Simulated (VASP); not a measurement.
# ThP (Fm-3m) in VASP: notebook, part 2 of 2

VASP 6.6.1.

**3. Relaxation of cell and atoms, r2SCAN**

This run uses another cell than the first one, of 24.80 Å³/atom.

Input file POSCAR:

```
ThP
1.0
    0.0000000000      2.9162000000      2.9162000000
    2.9162000000      0.0000000000      2.9162000000
    2.9162000000      2.9162000000      0.0000000000
Th P
1 1
Direct
    0.5000000000      0.5000000000      0.5000000000
    0.0000000000      0.0000000000      0.0000000000
```

Input file INCAR.step1:

```
SYSTEM = ThP
ALGO = Normal
EDIFF = 1E-4
ENCUT = 600
GGA = PE
ISMEAR = -1
LASPH = .True.
LCHARG = .False.
LREAL = .False.
LWAVE = .True.
NELM = 100
PREC = Accurate
SIGMA = 0.05
```

Input file INCAR.step2:

```
SYSTEM = ThP
ALGO = Normal
EDIFF = 1E-6
EDIFFG = -0.01
ENCUT = 600
IBRION = 2
ISIF = 3
ISMEAR = -1
ISTART = 1
LASPH = .True.
LCHARG = .False.
LMIXTAU = .True.
LREAL = .False.
LWAVE = .False.
METAGGA = R2SCAN
NELM = 100
NSW = 80
PREC = Accurate
SIGMA = 0.05
```

Input file KPOINTS:

```
k-points
0
Gamma
  10 10 10
  0 0 0
```

Potentials or basis: VASP PAW PBE potentials, release 64 (Th, P).

Command:

```sh
$ cat potpaw_PBE.64/Th/POTCAR potpaw_PBE.64/P/POTCAR > POTCAR
$ cp INCAR.step1 INCAR
$ mpirun -np 1 vasp_std > vasp.out
$ cp INCAR.step2 INCAR
$ mpirun -np 1 vasp_std > vasp.out
```

OUTCAR:

```text
SYSTEM = ThP
   EDIFF = 1E-6
   EDIFFG = -0.01
   ENCUT = 600
   IBRION = 2
   ISIF = 3
   ISMEAR = -1
   ISTART = 1
   LASPH = .True.
   LREAL = .False.
   METAGGA = R2SCAN
   NELM = 100
   NSW = 80
   PREC = Accurate

 ion  position               nearest neighbor table
   1  0.500  0.500  0.500-   2 2.92   2 2.92   2 2.92   2 2.92   2 2.92   2 2.92
   2  0.000  0.000  0.000-   1 2.92   1 2.92   1 2.92   1 2.92   1 2.92   1 2.92

  LATTYP: Found a face centered cubic cell.
 ALAT       =     5.8324000000

  Lattice vectors:

 A1 = (   0.0000000000,   2.9162000000,   2.9162000000)
 A2 = (   2.9162000000,   0.0000000000,   2.9162000000)
 A3 = (   2.9162000000,   2.9162000000,   0.0000000000)

Analysis of symmetry for initial positions (statically):
=====================================================================
 Subroutine PRICEL returns:
 Original cell was already a primitive cell.

 Routine SETGRP: Setting up the symmetry group for a
 face centered cubic supercell.

 Subroutine GETGRP returns: Found 48 space group operations
 (whereof 48 operations were pure point group operations)
 out of a pool of 48 trial point group operations.

The static configuration has the point symmetry O_h .

Analysis of symmetry for dynamics (positions and initial velocities):
=====================================================================
 Subroutine PRICEL returns:
 Original cell was already a primitive cell.

 Routine SETGRP: Setting up the symmetry group for a
 face centered cubic supercell.

 Subroutine GETGRP returns: Found 48 space group operations
 (whereof 48 operations were pure point group operations)
 out of a pool of 48 trial point group operations.

The dynamic configuration has the point symmetry O_h .

 Subroutine INISYM returns: Found 48 space group operations
 (whereof 48 operations are pure point group operations),
 and found     1 'primitive' translations

----------------------------------------------------------------------------------------

                                     Primitive cell

  volume of cell :      49.6000

  direct lattice vectors                    reciprocal lattice vectors
     0.000000000  2.916200000  2.916200000    -0.171456004  0.171456004  0.171456004
     2.916200000  0.000000000  2.916200000     0.171456004 -0.171456004  0.171456004
     2.916200000  2.916200000  0.000000000     0.171456004  0.171456004 -0.171456004

  length of vectors
     4.124129591  4.124129591  4.124129591     0.296970511  0.296970511  0.296970511

  position of ions in fractional coordinates (direct lattice)
     0.500000000  0.500000000  0.500000000
     0.000000000  0.000000000  0.000000000

  ion indices of the primitive-cell ions
   primitive index   ion index
                 1           1
                 2           2

----------------------------------------------------------------------------------------

 KPOINTS: k-points

Automatic generation of k-mesh.
 Grid dimensions read from file:
 generate k-points for:   10   10   10

 Generating k-lattice:

  Cartesian coordinates                     Fractional coordinates (reciprocal lattice)
    -0.017145600  0.017145600  0.017145600     0.100000000  0.000000000  0.000000000
     0.017145600 -0.017145600  0.017145600     0.000000000  0.100000000  0.000000000
     0.017145600  0.017145600 -0.017145600     0.000000000  0.000000000  0.100000000

[... 46 lines left out ...]
 SYSTEM =  ThP
   PREC   = accura    normal or accurate (medium, high low for compatibility)
   ISTART =      1    job   : 0-new  1-cont  2-samecut
   ICHARG =      0    charge: 1-file 2-atom 10-const
   ISPIN  =      1    spin polarized calculation?
   LNONCOLLINEAR =      F non collinear calculations
   LSORBIT =      F    spin-orbit coupling
   LASPH  =      T    aspherical Exc in radial PAW
   ENCUT  =  600.0 eV  44.10 Ry    6.64 a.u.   8.24  8.24  8.24*2*pi/ulx,y,z
   NELM   =    100;   NELMIN=  2; NELMDL=  0     # of ELM steps
   EDIFF  = 0.1E-05   stopping-criterion for ELM
   LREAL  =      F    real-space projection
   EDIFFG = -.1E-01   stopping-criterion for IOM
   NSW    =     80    number of steps for IOM
   IBRION =      2    ionic relax: 0-MD 1-quasi-New 2-CG
   NFREE  =      1    steps in history (QN), initial steepest desc. (CG)
   ISIF   =      3    stress and relaxation
   ISYM   =      2    0-nonsym 1-usesym 2-fastsym
   POTIM  = 0.5000    time-step for ionic-motion
   TEBEG  =    0.0;   TEEND  =   0.0 temperature during run
   PSTRESS=    0.0 pullay stress
   NELECT =      17.0000    total number of electrons
   NUPDOWN=      -1.0000    fix difference up-down
   EMIN   =  10.00;   EMAX   =-10.00  energy-range for DOS
   EFERMI =   0.00;   METHOD = LEGACY
   ISMEAR =    -1;   SIGMA  =   0.05  broadening in eV -4-tet -1-fermi 0-gaus
   EFERMI_NEDOS =   21; number of points for ismear=-14 and -15
   IALGO  =     38    algorithm
   IMIX   =      4    mixing-type and parameters
     AMIX     =   0.40;   BMIX     =  1.00
     AMIX_MAG =   1.60;   BMIX_MAG =  1.00
  volume/ion in A,a.u.               =      24.80       167.36
  Fermi-wavevector in a.u.,A,eV,Ry     =   1.145681  2.165024 17.858813  1.312586
  Thomas-Fermi vector in A             =   2.282369
   LORBIT       =      0    0 simple, 1 ext, 2 COOP (PROOUT), +10 PAW based schemes
   METAGGA = R2SCAN    functional components
   LHFCALC =     F    Hartree Fock is set to
   AEXX    =    0.0000 exact exchange contribution
   IVDW    =     0    specifies the selected vdW correction
   LEPSILON=     F    determine dielectric tensor
   LRPA    =     F    only Hartree local field effects (RPA)
 conjugate gradient relaxation of ions
 non-spin polarized calculation
  energy-cutoff  :      600.00
  volume of cell :       49.60
 maximum number of plane-waves:      1676
 NGX is ok and might be reduce to    36
   NGX = 17   NGY = 17   NGZ = 17

--------------------------------------- Ionic step        1  -------------------------------------------

 number of electron      17.0000001 magnetization

 Free energy of the ion-electron system (eV)
  ---------------------------------------------------
  ext. energy  EPLUGINS =         0.00000000
  ---------------------------------------------------
  free energy    TOTEN  =       -85.92771843 eV

  energy without entropy =      -85.91722932  energy(sigma->0) =      -85.92247387

------------------------ aborting loop because EDIFF is reached ----------------------------------------

  FORCE on cell =-STRESS in cart. coord.  units (eV):
  Direction    XX          YY          ZZ          XY          YZ          ZX
  --------------------------------------------------------------------------------------
  -------------------------------------------------------------------------------------
  Total        0.6625607      0.6625607      0.6625607      0.0000000      0.0000000     -0.0000000
  in kB       21.4019997     21.4019997     21.4019997      0.0000000      0.0000000     -0.0000000
  external PRESSURE =      21.4019997 kB  Pullay stress =       0.0000000 kB
[... 59 lines left out ...]
--------------------------------------- Ionic step        3  -------------------------------------------

 number of electron      16.9999999 magnetization

 Free energy of the ion-electron system (eV)
  ---------------------------------------------------
  ext. energy  EPLUGINS =         0.00000000
  ---------------------------------------------------
  free energy    TOTEN  =       -85.93354746 eV

  energy without entropy =      -85.92289420  energy(sigma->0) =      -85.92822083

 E-fermi :   7.7111     XC(G=0): -11.1457

 val. band max:        7.6716836356   @ k =  -0.3000   0.5000   0.2000
 cond. band min:       7.7275392359   @ k =  -0.4000   0.4000   0.2000
 fundamental gap:      0.0558556003
 Fermi energy:         7.7111264686

 k-point     1 :       0.0000    0.0000    0.0000
  band No.  band energies     occupation
      1     -33.3425      2.00000
      2     -10.5492      2.00000
      3     -10.5492      2.00000
      4     -10.5492      2.00000
      5      -4.0742      2.00000
      6       5.6945      2.00000
      7       5.6945      2.00000
      8       5.6945      2.00000
      9       7.8493      0.11864
     10       7.8493      0.11864
     11       7.8493      0.11864
     12       8.9002      0.00000
[... 331 lines left out ...]
 k-point    24 :       0.4000    0.3000    0.0000
  band No.  band energies     occupation
      1     -33.2978      2.00000
      2     -11.2239      2.00000
      3     -10.8058      2.00000
      4     -10.7764      2.00000
      5      -3.1388      2.00000
      6       4.0186      2.00000
      7       5.2011      2.00000
      8       5.4145      2.00000
      9       6.3140      2.00000
     10       9.6025      0.00000
     11       9.7072      0.00000
     12       9.8309      0.00000

 [... further k-points ...]
[... 5 lines left out ...]
  --------------------------------------------------------------------------------------
  -------------------------------------------------------------------------------------
  Total       -0.0042202     -0.0042202     -0.0042202      0.0000000      0.0000000     -0.0000000
  in kB       -0.1339099     -0.1339099     -0.1339099      0.0000000      0.0000000     -0.0000000
  external PRESSURE =      -0.1339099 kB  Pullay stress =       0.0000000 kB
[... 17 lines left out ...]
  FREE ENERGIE OF THE ION-ELECTRON SYSTEM (eV)
  ---------------------------------------------------
  free  energy   TOTEN  =       -85.9335474630 eV

  energy  without entropy=      -85.9228942001  energy(sigma->0) =      -85.92822083

 reached required accuracy - stopping structural energy minimisation
```

It took 6 min on 1 thread of AMD EPYC 9R45 (Zen 5), shared host; peak memory 0.24 GiB.

Results:

```yaml
Free_energy: -85.9335 eV
Relaxed_volume: 25.25 Å³/atom
Relaxed_cell: a = 4.149 Å, b = 4.149 Å, c = 4.149 Å, α = 60.00°, β = 60.00°, γ = 60.00°
Space_group_after_relaxing_to_0.1_Å: Fm-3m (No. 225)
Energy_gained_by_relaxing: 2.9 meV/atom
Ionic_steps: 3
Pressure_after_relaxing: 0.0 GPa
Band_gap_on_the_k_mesh: zero (an odd number of electrons rules out a gap without spin polarisation)
```

Step by step:
| step | energy change (eV) | largest force (eV/Å) | pressure (GPa) | volume (Å³) |
| --- | --- | --- | --- | --- |
| 1 | 0.0000 | 0.0000 | 2.14 | 49.60 |
| 2 | 0.0102 | 0.0000 | -3.25 | 52.02 |
| 3 | -0.0058 | 0.0000 | -0.01 | 50.49 |

Final structure:
```
CELL_PARAMETERS angstrom
0.00000 2.93359 2.93359
2.93359 0.00000 2.93359
2.93359 2.93359 0.00000
ATOMIC_POSITIONS crystal
Th 0.50000 0.50000 0.50000
P 0.00000 0.00000 0.00000
```

Caveat: the PAW data sets were made with another functional, which shifts forces and pressure a little; spin-orbit coupling is left out, which moves the levels of the heavy elements. Zero-point motion and thermal expansion aren't in these numbers.
